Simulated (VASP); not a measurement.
# LaAg (Pm-3m) in VASP: notebook, part 2 of 2

VASP 6.6.1.

## 3. Electric field gradients, PBEsol

INCAR reads:

```
PREC = Accurate
ENCUT = 520
EDIFF = 1E-8
ISMEAR = -1
SIGMA = 0.08
LREAL = False
LASPH = True
NELM = 100
ALGO = Normal
ISIF = 2
LWAVE = False
LCHARG = False
GGA = PS
LEFG = True
NBANDS = 18
```

KPOINTS reads:

```
Automatic mesh
0
Gamma
  9 9 9
```

POSCAR reads:

```
LaAg
1.0
    3.7600000000      0.0000000000      0.0000000000
    0.0000000000      3.7600000000      0.0000000000
    0.0000000000      0.0000000000      3.7600000000
La Ag
1 1
Direct
    0.5000000000      0.5000000000      0.5000000000
    0.0000000000      0.0000000000      0.0000000000
```

Potentials or basis: VASP PAW PBE potentials, release 64 (La, Ag).

Launch:

```bash
$ cat potpaw_PBE.64/La/POTCAR potpaw_PBE.64/Ag/POTCAR > POTCAR
$ mpirun -np 1 vasp_std > vasp.out
```

OUTCAR:

```text
PREC = Accurate
   ENCUT = 520
   EDIFF = 1E-8
   ISMEAR = -1
   LREAL = False
   LASPH = True
   NELM = 100
   ISIF = 2
   GGA = PS

 ion  position               nearest neighbor table
   1  0.500  0.500  0.500-   2 3.26   2 3.26   2 3.26   2 3.26   2 3.26   2 3.26   2 3.26   2 3.26

   2  0.000  0.000  0.000-   1 3.26   1 3.26   1 3.26   1 3.26   1 3.26   1 3.26   1 3.26   1 3.26

  LATTYP: Found a simple cubic cell.
 ALAT       =     3.7600000000

  Lattice vectors:

 A1 = (   3.7600000000,   0.0000000000,   0.0000000000)
 A2 = (   0.0000000000,   3.7600000000,   0.0000000000)
 A3 = (   0.0000000000,   0.0000000000,   3.7600000000)

Analysis of symmetry for initial positions (statically):
=====================================================================
 Subroutine PRICEL returns:
 Original cell was already a primitive cell.

 Routine SETGRP: Setting up the symmetry group for a
 simple cubic supercell.

 Subroutine GETGRP returns: Found 48 space group operations
 (whereof 48 operations were pure point group operations)
 out of a pool of 48 trial point group operations.

The static configuration has the point symmetry O_h .

Analysis of symmetry for dynamics (positions and initial velocities):
=====================================================================
 Subroutine PRICEL returns:
 Original cell was already a primitive cell.

 Routine SETGRP: Setting up the symmetry group for a
 simple cubic supercell.

 Subroutine GETGRP returns: Found 48 space group operations
 (whereof 48 operations were pure point group operations)
 out of a pool of 48 trial point group operations.

The dynamic configuration has the point symmetry O_h .

 Subroutine INISYM returns: Found 48 space group operations
 (whereof 48 operations are pure point group operations),
 and found     1 'primitive' translations

----------------------------------------------------------------------------------------

                                     Primitive cell

  volume of cell :      53.1574

  direct lattice vectors                    reciprocal lattice vectors
     3.760000000  0.000000000  0.000000000     0.265957447  0.000000000  0.000000000
     0.000000000  3.760000000  0.000000000     0.000000000  0.265957447  0.000000000
     0.000000000  0.000000000  3.760000000     0.000000000  0.000000000  0.265957447

  length of vectors
     3.760000000  3.760000000  3.760000000     0.265957447  0.265957447  0.265957447

  position of ions in fractional coordinates (direct lattice)
     0.500000000  0.500000000  0.500000000
     0.000000000  0.000000000  0.000000000

  ion indices of the primitive-cell ions
   primitive index   ion index
                 1           1
                 2           2

[... 76 lines left out ...]
   NFREE  =      0    steps in history (QN), initial steepest desc. (CG)
   ISIF   =      2    stress and relaxation
   ISYM   =      2    0-nonsym 1-usesym 2-fastsym
   POTIM  = 0.5000    time-step for ionic-motion
   TEBEG  =    0.0;   TEEND  =   0.0 temperature during run
   PSTRESS=    0.0 pullay stress
   NELECT =      22.0000    total number of electrons
   NUPDOWN=      -1.0000    fix difference up-down
   EMIN   =  10.00;   EMAX   =-10.00  energy-range for DOS
   EFERMI =   0.00;   METHOD = LEGACY
   ISMEAR =    -1;   SIGMA  =   0.08  broadening in eV -4-tet -1-fermi 0-gaus
   EFERMI_NEDOS =   21; number of points for ismear=-14 and -15
   IALGO  =     38    algorithm
   IMIX   =      4    mixing-type and parameters
     AMIX     =   0.40;   BMIX     =  1.00
     AMIX_MAG =   1.60;   BMIX_MAG =  1.00
  volume/ion in A,a.u.               =      26.58       179.36
  Fermi-wavevector in a.u.,A,eV,Ry     =   1.220004  2.305473 20.251040  1.488409
  Thomas-Fermi vector in A             =   2.355236
   LORBIT       =      0    0 simple, 1 ext, 2 COOP (PROOUT), +10 PAW based schemes
   GGA     = PS    functional components
   LHFCALC =     F    Hartree Fock is set to
   AEXX    =    0.0000 exact exchange contribution
   IVDW    =     0    specifies the selected vdW correction
   LEPSILON=     F    determine dielectric tensor
   LRPA    =     F    only Hartree local field effects (RPA)
 non-spin polarized calculation
  energy-cutoff  :      520.00
  volume of cell :       53.16
 maximum number of plane-waves:      1443
 NGX is ok and might be reduce to    28
   NGX = 13   NGY = 13   NGZ = 13

 number of electron      21.9999985 magnetization

 Free energy of the ion-electron system (eV)
  ---------------------------------------------------
  ext. energy  EPLUGINS =         0.00000000
  ---------------------------------------------------
  free energy    TOTEN  =        -9.12934764 eV

  energy without entropy =       -9.09124150  energy(sigma->0) =       -9.11029457

 E-fermi :   8.2544     XC(G=0): -10.6533

 val. band max:        8.2118140133   @ k =   0.3333   0.0000   0.0000
 cond. band min:       8.2698273556   @ k =   0.4444   0.2222   0.2222
 fundamental gap:      0.0580133423
 Fermi energy:         8.2544439673

 k-point     1 :       0.0000    0.0000    0.0000
  band No.  band energies     occupation
      1     -24.7391      2.00000
      2      -8.0796      2.00000
      3      -8.0796      2.00000
      4      -8.0796      2.00000
      5       2.9325      2.00000
      6       2.9325      2.00000
[... 481 lines left out ...]
      5       3.1796      2.00000
      6       3.1978      2.00000
[... 10 lines left out ...]
     17      10.2652      0.00000
     18      10.3524      0.00000

 [... further k-points ...]

------------------------ aborting loop because EDIFF is reached ----------------------------------------

  FORCE on cell =-STRESS in cart. coord.  units (eV):
  Direction    XX          YY          ZZ          XY          YZ          ZX
  --------------------------------------------------------------------------------------
  -------------------------------------------------------------------------------------
  Total       -0.1217807     -0.1217807     -0.1217807      0.0000000      0.0000000      0.0000000
  in kB       -3.6705024     -3.6705024     -3.6705024      0.0000000      0.0000000      0.0000000
  external PRESSURE =      -3.6705024 kB  Pullay stress =       0.0000000 kB

 VOLUME and BASIS-vectors are now :
 -----------------------------------------------------------------------------
  energy-cutoff  :      520.00
  volume of cell :       53.16
      direct lattice vectors                 reciprocal lattice vectors
     3.760000000  0.000000000  0.000000000     0.265957447  0.000000000  0.000000000
     0.000000000  3.760000000  0.000000000     0.000000000  0.265957447  0.000000000
     0.000000000  0.000000000  3.760000000     0.000000000  0.000000000  0.265957447

 POSITION                                       TOTAL-FORCE (eV/Angst)
 -----------------------------------------------------------------------------------
      1.88000      1.88000      1.88000         0.000000      0.000000      0.000000
      0.00000      0.00000      0.00000         0.000000      0.000000      0.000000
 -----------------------------------------------------------------------------------
    total drift:                               -0.000000      0.000000      0.000000

  FREE ENERGIE OF THE ION-ELECTRON SYSTEM (eV)
  ---------------------------------------------------
  free  energy   TOTEN  =        -9.1293476382 eV

  energy  without entropy=       -9.0912414986  energy(sigma->0) =       -9.11029457

 Electric field gradients (V/A^2)
---------------------------------------------------------------------
 ion       V_xx      V_yy      V_zz      V_xy      V_xz      V_yz
---------------------------------------------------------------------
   1      -0.000    -0.000    -0.000    -0.000    -0.000    -0.000
   2      -0.000    -0.000     0.000    -0.000    -0.000     0.000
---------------------------------------------------------------------

 Electric field gradients after diagonalization (V/A^2)
 (convention: |V_zz| > |V_xx| > |V_yy|)
----------------------------------------------------------------------
 ion       V_xx      V_yy      V_zz     asymmetry (V_yy - V_xx)/ V_zz
----------------------------------------------------------------------
   1      -0.000    -0.000    -0.000      -0.222
   2      -0.000    -0.000     0.000       0.047
----------------------------------------------------------------------

           NMR quadrupolar parameters

 Cq : quadrupolar parameter    Cq=e*Q*V_zz/h
 eta: asymmetry parameters     (V_yy - V_xx)/ V_zz
 Q  : nuclear electric quadrupole moment in mb (millibarn)
----------------------------------------------------------------------
 ion       Cq(MHz)       eta       Q (mb)
----------------------------------------------------------------------
   1      -0.000      -0.222       1.000
   2       0.000       0.047       1.000
----------------------------------------------------------------------
```

stdout:

```text
POSCAR found type information on POSCAR LaAg
 POSCAR found :  2 types and       2 ions
 scaLAPACK will be used
 -----------------------------------------------------------------------------
|                                                                             |
|                                                                             |
|     You enforced a specific xc type in the INCAR file but a different       |
|     I HOPE YOU KNOW WHAT YOU ARE DOING!                                     |
|                                                                             |
 -----------------------------------------------------------------------------

 LDA part: xc-table for (Slater+PW92), standard interpolation
 POSCAR, INCAR and KPOINTS ok, starting setup
 FFT: planning ... GRIDC
 FFT: planning ... GRID_SOFT
 FFT: planning ... GRID
 WAVECAR not read
 entering main loop
ion   1

ion   2
```

It took 39 s on 1 thread of Intel Xeon Platinum 8488C (Sapphire Rapids), shared host; peak memory 0.19 GiB.

Results:

| Item | Value |
| --- | --- |
| Free energy | -9.1293 eV |
| Pressure | -0.4 GPa |
| Band gap on the k mesh | none (metal or under the smearing width) |

Electric field gradients, principal values (V/Å²):
```
atom    Vxx    Vyy    Vzz
1 La  0.000  0.000  0.000
2 Ag  0.000  0.000  0.000
```

Caveat: the PAW data sets were made with another functional, which shifts forces and pressure a little. The run has no spin-orbit coupling, so splittings on La are missing.
